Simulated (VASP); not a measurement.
# Ta3Re (Fm-3m) in VASP: a series of runs

Runs on Ta3Re. Level: r2SCAN. Tasks: single point.

Program: VASP 6.6.1. These are calculated values, not measurements. Logs are shortened: lines on timing, memory, paths and dates and some standing lists are left out, and cuts for length are marked.

## 1. The cell of the first run

The structure is cubic, space group Fm-3m (No. 225). Conventional cell: a = 6.343 Å, b = 6.343 Å, c = 6.343 Å, α = 90.00°, β = 90.00°, γ = 90.00°. Ta (site symmetry -43m) has 10 Ta at 2.75 to 3.17 Å and 4 Re at 2.75 Å within 3.6 Å. Within 3.6 Å of Ta (site symmetry m-3m) lie 8 Ta at 2.75 Å and 6 Re at 3.17 Å. Re (site symmetry m-3m) has 14 Ta at 2.75 to 3.17 Å within 3.6 Å.

## 2. Single point, r2SCAN

POSCAR

```
Ta3Re
1.0
    0.0000000000      3.1714266799      3.1714266799
    3.1714266799      0.0000000000      3.1714266799
    3.1714266799      3.1714266799      0.0000000000
Ta Re
3 1
Direct
    0.2500000000      0.2500000000      0.2500000000
    0.7500000000      0.7500000000      0.7500000000
    0.5000000000      0.5000000000      0.5000000000
    0.0000000000      0.0000000000      0.0000000000
```

INCAR.step1

```
  PREC = Accurate
  ENCUT = 660
  ISMEAR = -1
  SIGMA = 0.1
  LREAL = False
  LASPH = True
  NELM = 120
  NBANDS = 28
  GGA = PE
  ALGO = Normal
  EDIFF = 1E-5
  LWAVE = True
  LCHARG = False
  GGA_COMPAT = False
```

INCAR.step2

```
  PREC = Accurate
  ENCUT = 660
  EDIFF = 1E-6
  ISMEAR = -1
  SIGMA = 0.1
  LREAL = False
  LASPH = True
  NELM = 120
  ALGO = Normal
  ISIF = 2
  LWAVE = False
  LCHARG = False
  METAGGA = R2SCAN
  LMIXTAU = True
  NBANDS = 28
  ISTART = 1
  GGA_COMPAT = False
```

KPOINTS

```
Automatic mesh
0
Gamma
  6 6 6
```

Potentials or basis: VASP PAW PBE potentials, release 64 (Ta_pv, Re).

The run is started by

```bash
$ cat potpaw_PBE.64/Ta_pv/POTCAR potpaw_PBE.64/Re/POTCAR > POTCAR
$ cp INCAR.step1 INCAR
$ mpirun -np 1 vasp_std > vasp.out
$ cp INCAR.step2 INCAR
$ mpirun -np 1 vasp_std > vasp.out
```

OUTCAR:

```text
PREC = Accurate
   ENCUT = 660
   EDIFF = 1E-6
   ISMEAR = -1
   LREAL = False
   LASPH = True
   NELM = 120
   ISIF = 2
   METAGGA = R2SCAN
   ISTART = 1

 ion  position               nearest neighbor table
   1  0.250  0.250  0.250-   3 2.75   4 2.75   4 2.75   4 2.75   4 2.75   3 2.75   3 2.75   3 2.75
                             2 3.17   2 3.17   2 3.17   2 3.17   2 3.17   2 3.17
   2  0.750  0.750  0.750-   3 2.75   4 2.75   3 2.75   3 2.75   3 2.75   4 2.75   4 2.75   4 2.75
                             1 3.17   1 3.17   1 3.17   1 3.17   1 3.17   1 3.17
   3  0.500  0.500  0.500-   1 2.75   2 2.75   1 2.75   1 2.75   1 2.75   2 2.75   2 2.75   2 2.75
                             4 3.17   4 3.17   4 3.17   4 3.17   4 3.17   4 3.17
   4  0.000  0.000  0.000-   1 2.75   2 2.75   2 2.75   2 2.75   2 2.75   1 2.75   1 2.75   1 2.75
                             3 3.17   3 3.17   3 3.17   3 3.17   3 3.17   3 3.17

  LATTYP: Found a face centered cubic cell.
 ALAT       =     6.3428533598

  Lattice vectors:

 A1 = (   0.0000000000,   3.1714266799,   3.1714266799)
 A2 = (   3.1714266799,   0.0000000000,   3.1714266799)
 A3 = (   3.1714266799,   3.1714266799,   0.0000000000)

Analysis of symmetry for initial positions (statically):
=====================================================================
 Subroutine PRICEL returns:
 Original cell was already a primitive cell.

 Routine SETGRP: Setting up the symmetry group for a
 face centered cubic supercell.

 Subroutine GETGRP returns: Found 48 space group operations
 (whereof 48 operations were pure point group operations)
 out of a pool of 48 trial point group operations.

The static configuration has the point symmetry O_h .

Analysis of symmetry for dynamics (positions and initial velocities):
=====================================================================
 Subroutine PRICEL returns:
 Original cell was already a primitive cell.

 Routine SETGRP: Setting up the symmetry group for a
 face centered cubic supercell.

 Subroutine GETGRP returns: Found 48 space group operations
 (whereof 48 operations were pure point group operations)
 out of a pool of 48 trial point group operations.

The dynamic configuration has the point symmetry O_h .

 Subroutine INISYM returns: Found 48 space group operations
 (whereof 48 operations are pure point group operations),
 and found     1 'primitive' translations

----------------------------------------------------------------------------------------

                                     Primitive cell

  volume of cell :      63.7961

  direct lattice vectors                    reciprocal lattice vectors
     0.000000000  3.171426680  3.171426680    -0.157657752  0.157657752  0.157657752
     3.171426680  0.000000000  3.171426680     0.157657752 -0.157657752  0.157657752
     3.171426680  3.171426680  0.000000000     0.157657752  0.157657752 -0.157657752

  length of vectors
     4.485074623  4.485074623  4.485074623     0.273071236  0.273071236  0.273071236

  position of ions in fractional coordinates (direct lattice)
     0.250000000  0.250000000  0.250000000
     0.750000000  0.750000000  0.750000000
     0.500000000  0.500000000  0.500000000
     0.000000000  0.000000000  0.000000000

  ion indices of the primitive-cell ions
   primitive index   ion index
                 1           1
                 2           2
                 3           3
                 4           4

----------------------------------------------------------------------------------------

 KPOINTS: Automatic mesh

Automatic generation of k-mesh.
 Grid dimensions read from file:
 generate k-points for:    6    6    6

 Generating k-lattice:

  Cartesian coordinates                     Fractional coordinates (reciprocal lattice)
    -0.026276292  0.026276292  0.026276292     0.166666667  0.000000000  0.000000000
     0.026276292 -0.026276292  0.026276292     0.000000000  0.166666667  0.000000000
     0.026276292  0.026276292 -0.026276292     0.000000000  0.000000000  0.166666667

  Length of vectors
     0.045511873  0.045511873  0.045511873

  Shift w.r.t. Gamma in fractional coordinates (k-lattice)
     0.000000000  0.000000000  0.000000000

 Subroutine IBZKPT returns following result:
 ===========================================

 Found     16 irreducible k-points:

 Following reciprocal coordinates:
            Coordinates               Weight
  0.000000  0.000000  0.000000      1.000000
  0.166667  0.000000  0.000000      8.000000
  0.333333  0.000000  0.000000      8.000000
  0.500000  0.000000  0.000000      4.000000
  0.166667  0.166667  0.000000      6.000000
  0.333333  0.166667  0.000000     24.000000
[... 8 lines left out ...]
 -0.333333  0.333333  0.166667     24.000000
 -0.333333  0.500000  0.166667     12.000000
   k-points           NKPTS =     16   k-points in BZ     NKDIM =     16   number of bands    NBANDS=     28
   number of dos      NEDOS =    301   number of ions     NIONS =      4
   total plane-waves  NPLWV =  64000
   dimension x,y,z NGX =    40 NGY =   40 NGZ =   40
   dimension x,y,z NGXF=    80 NGYF=   80 NGZF=   80
   ions per type =               3   1
   NGX,Y,Z   is equivalent  to a cutoff of  14.83, 14.83, 14.83 a.u.
   NGXF,Y,Z  is equivalent  to a cutoff of  29.65, 29.65, 29.65 a.u.
 SYSTEM =  unknown system
   PREC   = accura    normal or accurate (medium, high low for compatibility)
   ISTART =      1    job   : 0-new  1-cont  2-samecut
   ICHARG =      0    charge: 1-file 2-atom 10-const
   ISPIN  =      1    spin polarized calculation?
   LNONCOLLINEAR =      F non collinear calculations
   LSORBIT =      F    spin-orbit coupling
   LASPH  =      T    aspherical Exc in radial PAW
   ENCUT  =  660.0 eV  48.51 Ry    6.96 a.u.   9.40  9.40  9.40*2*pi/ulx,y,z
   NELM   =    120;   NELMIN=  2; NELMDL=  0     # of ELM steps
   EDIFF  = 0.1E-05   stopping-criterion for ELM
   LREAL  =      F    real-space projection
   EDIFFG = 0.1E-04   stopping-criterion for IOM
   NSW    =      0    number of steps for IOM
   IBRION =     -1    ionic relax: 0-MD 1-quasi-New 2-CG
   NFREE  =      0    steps in history (QN), initial steepest desc. (CG)
   ISIF   =      2    stress and relaxation
   ISYM   =      2    0-nonsym 1-usesym 2-fastsym
   POTIM  = 0.5000    time-step for ionic-motion
   TEBEG  =    0.0;   TEEND  =   0.0 temperature during run
   PSTRESS=    0.0 pullay stress
   NELECT =      40.0000    total number of electrons
   NUPDOWN=      -1.0000    fix difference up-down
   EMIN   =  10.00;   EMAX   =-10.00  energy-range for DOS
   EFERMI =   0.00;   METHOD = LEGACY
   ISMEAR =    -1;   SIGMA  =   0.10  broadening in eV -4-tet -1-fermi 0-gaus
   EFERMI_NEDOS =   21; number of points for ismear=-14 and -15
   IALGO  =     38    algorithm
   IMIX   =      4    mixing-type and parameters
     AMIX     =   0.40;   BMIX     =  1.00
     AMIX_MAG =   1.60;   BMIX_MAG =  1.00
  volume/ion in A,a.u.               =      15.95       107.63
  Fermi-wavevector in a.u.,A,eV,Ry     =   1.401189  2.647864 26.712747  1.963332
  Thomas-Fermi vector in A             =   2.524075
   LORBIT       =      0    0 simple, 1 ext, 2 COOP (PROOUT), +10 PAW based schemes
   METAGGA = R2SCAN    functional components
   LHFCALC =     F    Hartree Fock is set to
   AEXX    =    0.0000 exact exchange contribution
   IVDW    =     0    specifies the selected vdW correction
   LEPSILON=     F    determine dielectric tensor
   LRPA    =     F    only Hartree local field effects (RPA)
 non-spin polarized calculation
  energy-cutoff  :      660.00
  volume of cell :       63.80
 maximum number of plane-waves:      2475
 NGX is ok and might be reduce to    40
   NGX = 19   NGY = 19   NGZ = 19

 number of electron      39.9999997 magnetization

 Free energy of the ion-electron system (eV)
  ---------------------------------------------------
  ext. energy  EPLUGINS =         0.00000000
  ---------------------------------------------------
  free energy    TOTEN  =      -199.05317768 eV

  energy without entropy =     -198.98660726  energy(sigma->0) =     -199.01989247

 E-fermi :   6.5686     XC(G=0): -14.4909

 val. band max:        6.4557480367   @ k =   0.1667   0.0000   0.0000
 cond. band min:       6.7260602508   @ k =   0.0000   0.0000   0.0000
 fundamental gap:      0.2703122141
 Fermi energy:         6.5686290649

 k-point     1 :       0.0000    0.0000    0.0000
  band No.  band energies     occupation
      1     -28.4934      2.00000
      2     -28.4934      2.00000
      3     -28.4934      2.00000
      4     -28.4002      2.00000
      5     -28.4002      2.00000
      6     -28.4002      2.00000
[... 20 lines left out ...]
     27      12.5254      0.00000
     28      13.5835      0.00000

 k-point     2 :       0.1667    0.0000    0.0000
  band No.  band energies     occupation
      1     -28.6031      2.00000
      2     -28.5680      2.00000
      3     -28.5680      2.00000
      4     -28.3331      2.00000
      5     -28.3331      2.00000
      6     -28.2370      2.00000
[... 20 lines left out ...]
     27      12.1261      0.00000
     28      12.1261      0.00000

 k-point     3 :       0.3333    0.0000    0.0000
  band No.  band energies     occupation
      1     -28.6479      2.00000
      2     -28.6479      2.00000
      3     -28.6178      2.00000
      4     -28.2695      2.00000
      5     -28.2695      2.00000
      6     -28.1958      2.00000
[... 20 lines left out ...]
     27      11.5557      0.00000
     28      11.5558      0.00000

 k-point     4 :       0.5000    0.0000    0.0000
  band No.  band energies     occupation
      1     -28.6781      2.00000
      2     -28.6781      2.00000
      3     -28.5844      2.00000
      4     -28.2561      2.00000
      5     -28.2481      2.00000
      6     -28.2481      2.00000
[... 20 lines left out ...]
     27      11.3450      0.00000
     28      11.4074      0.00000

 k-point     5 :       0.1667    0.1667    0.0000
  band No.  band energies     occupation
      1     -28.6553      2.00000
      2     -28.6553      2.00000
      3     -28.4900      2.00000
      4     -28.3142      2.00000
      5     -28.2511      2.00000
      6     -28.2511      2.00000
[... 20 lines left out ...]
     27      11.8074      0.00000
     28      11.8990      0.00000

 k-point     6 :       0.3333    0.1667    0.0000
  band No.  band energies     occupation
      1     -28.7256      2.00000
      2     -28.7091      2.00000
      3     -28.5352      2.00000
      4     -28.2500      2.00000
      5     -28.1958      2.00000
      6     -28.1813      2.00000
[... 215 lines left out ...]
      5     -28.0882      2.00000
      6     -28.0485      2.00000
[... 20 lines left out ...]
     27      10.8772      0.00000
     28      10.9949      0.00000

 k-point    14 :       0.5000    0.3333    0.1667
  band No.  band energies     occupation
      1     -28.8063      2.00000
      2     -28.7012      2.00000
      3     -28.5532      2.00000
      4     -28.2903      2.00000
      5     -28.1717      2.00000
      6     -28.1017      2.00000
[... 20 lines left out ...]
     27      11.2030      0.00000
     28      11.7652      0.00000

 k-point    15 :      -0.3333    0.3333    0.1667
  band No.  band energies     occupation
      1     -28.8425      2.00000
      2     -28.6277      2.00000
      3     -28.6022      2.00000
      4     -28.3778      2.00000
      5     -28.1213      2.00000
      6     -28.0961      2.00000
[... 20 lines left out ...]
     27      11.4191      0.00000
     28      11.8540      0.00000

 k-point    16 :      -0.3333    0.5000    0.1667
  band No.  band energies     occupation
      1     -28.8836      2.00000
      2     -28.7354      2.00000
      3     -28.4430      2.00000
      4     -28.4227      2.00000
      5     -28.0783      2.00000
      6     -28.0585      2.00000
[... 20 lines left out ...]
     27      11.5081      0.00000
     28      11.5930      0.00000

------------------------ aborting loop because EDIFF is reached ----------------------------------------

  FORCE on cell =-STRESS in cart. coord.  units (eV):
  Direction    XX          YY          ZZ          XY          YZ          ZX
  --------------------------------------------------------------------------------------
  -------------------------------------------------------------------------------------
  Total        6.8865652      6.8865652      6.8865652      0.0000000     -0.0000000     -0.0000000
  in kB      172.9494652    172.9494652    172.9494652      0.0000000     -0.0000000     -0.0000000
  external PRESSURE =     172.9494652 kB  Pullay stress =       0.0000000 kB

 VOLUME and BASIS-vectors are now :
 -----------------------------------------------------------------------------
  energy-cutoff  :      660.00
  volume of cell :       63.80
      direct lattice vectors                 reciprocal lattice vectors
     0.000000000  3.171426680  3.171426680    -0.157657752  0.157657752  0.157657752
     3.171426680  0.000000000  3.171426680     0.157657752 -0.157657752  0.157657752
     3.171426680  3.171426680  0.000000000     0.157657752  0.157657752 -0.157657752

 POSITION                                       TOTAL-FORCE (eV/Angst)
 -----------------------------------------------------------------------------------
      1.58571      1.58571      1.58571        -0.000000     -0.000000     -0.000000
      4.75714      4.75714      4.75714         0.000000      0.000000      0.000000
      3.17143      3.17143      3.17143        -0.000000      0.000000     -0.000000
      0.00000      0.00000      0.00000        -0.000000      0.000000     -0.000000
 -----------------------------------------------------------------------------------
    total drift:                               -0.000000     -0.000000      0.000000

  FREE ENERGIE OF THE ION-ELECTRON SYSTEM (eV)
  ---------------------------------------------------
  free  energy   TOTEN  =      -199.0531776825 eV

  energy  without entropy=     -198.9866072641  energy(sigma->0) =     -199.01989247
```

Wall time 3 min (1 thread of Intel Xeon Platinum 8375C at 2.90GHz (Ice Lake), shared host); peak memory 0.27 GiB.

Results:

- Free energy: -199.0532 eV
- Pressure: 17.3 GPa
- Band gap on the k mesh: zero (bands 20 and 21 overlap by 2.54 eV)

Levels at points of the mesh, in eV from the Fermi level:
| k point | band 17 | band 18 | band 19 | band 20 | band 21 | band 22 | band 23 | band 24 |
| --- | --- | --- | --- | --- | --- | --- | --- | --- |
| (0.00, 0.00, 0.00) | -1.86 | -1.86 | 0.16 | 0.16 | 0.16 | 3.00 | 3.00 | 5.32 |
| (0.50, 0.00, 0.00) | -2.39 | -2.39 | -1.92 | -1.49 | -1.49 | 3.22 | 3.22 | 3.98 |
| (0.50, 0.50, 0.00) | -1.44 | 0.34 | 0.34 | 1.05 | 1.05 | 1.76 | 1.76 | 1.87 |

Caveat: the cell stands under pressure; the PAW data sets were made with another functional, which shifts forces and pressure a little; spin-orbit coupling is left out, which moves the levels of the heavy elements.

## 3. Single point, r2SCAN

This run uses another cell than the first one, of 16.29 Å³/atom.

POSCAR

```
Ta3Re
1.0
    0.0000000000      3.1937614065      3.1937614065
    3.1937614065      0.0000000000      3.1937614065
    3.1937614065      3.1937614065      0.0000000000
Ta Re
3 1
Direct
    0.2500000000      0.2500000000      0.2500000000
    0.7500000000      0.7500000000      0.7500000000
    0.5000000000      0.5000000000      0.5000000000
    0.0000000000      0.0000000000      0.0000000000
```

INCAR.step1

```
PREC = Accurate ; ENCUT = 660
ISMEAR = -1 ; SIGMA = 0.1
LREAL = F ; LASPH = T
NELM = 120 ; NBANDS = 28
GGA = PE ; ALGO = Normal
EDIFF = 1E-5 ; LWAVE = T
LCHARG = F ; GGA_COMPAT = F
```

INCAR.step2

```
PREC = Accurate ; ENCUT = 660
EDIFF = 1E-6 ; ISMEAR = -1
SIGMA = 0.1 ; LREAL = F
LASPH = T ; NELM = 120
ALGO = Normal ; ISIF = 2
LWAVE = F ; LCHARG = F
METAGGA = R2SCAN ; LMIXTAU = T
NBANDS = 28 ; ISTART = 1
GGA_COMPAT = F
```

KPOINTS

```
regular mesh
0
Gamma
  6 6 6
```

Potentials or basis: VASP PAW PBE potentials, release 64 (Ta_pv, Re).

The run is started by

```bash
$ cat potpaw_PBE.64/Ta_pv/POTCAR potpaw_PBE.64/Re/POTCAR > POTCAR
$ cp INCAR.step1 INCAR
$ mpirun -np 1 vasp_std > vasp.out
$ cp INCAR.step2 INCAR
$ mpirun -np 1 vasp_std > vasp.out
```

Wall time 2.8 min (1 thread of Intel Xeon Platinum 8375C at 2.90GHz (Ice Lake), shared host); peak memory 0.27 GiB.

The run converged. Its results:

| Item | Value |
| --- | --- |
| Free energy | -199.1719 eV |
| Pressure | 10.8 GPa |
| Band gap on the k mesh | zero (bands 20 and 21 overlap by 2.46 eV) |

Levels at points of the mesh, in eV from the Fermi level:
| k point | band 18 | band 19 | band 20 | band 21 | band 22 | band 23 |
| --- | --- | --- | --- | --- | --- | --- |
| (0.00, 0.00, 0.00) | -1.83 | 0.17 | 0.17 | 0.17 | 2.94 | 2.94 |
| (0.50, 0.00, 0.00) | -2.32 | -1.87 | -1.43 | -1.43 | 3.15 | 3.15 |
| (0.50, 0.50, 0.00) | 0.34 | 0.34 | 1.04 | 1.04 | 1.66 | 1.66 |

Caveat: the cell stands under pressure; the PAW data sets were made with another functional, which shifts forces and pressure a little; spin-orbit coupling is left out, which moves the levels of the heavy elements.

(Part 1 of 2 ends here.)
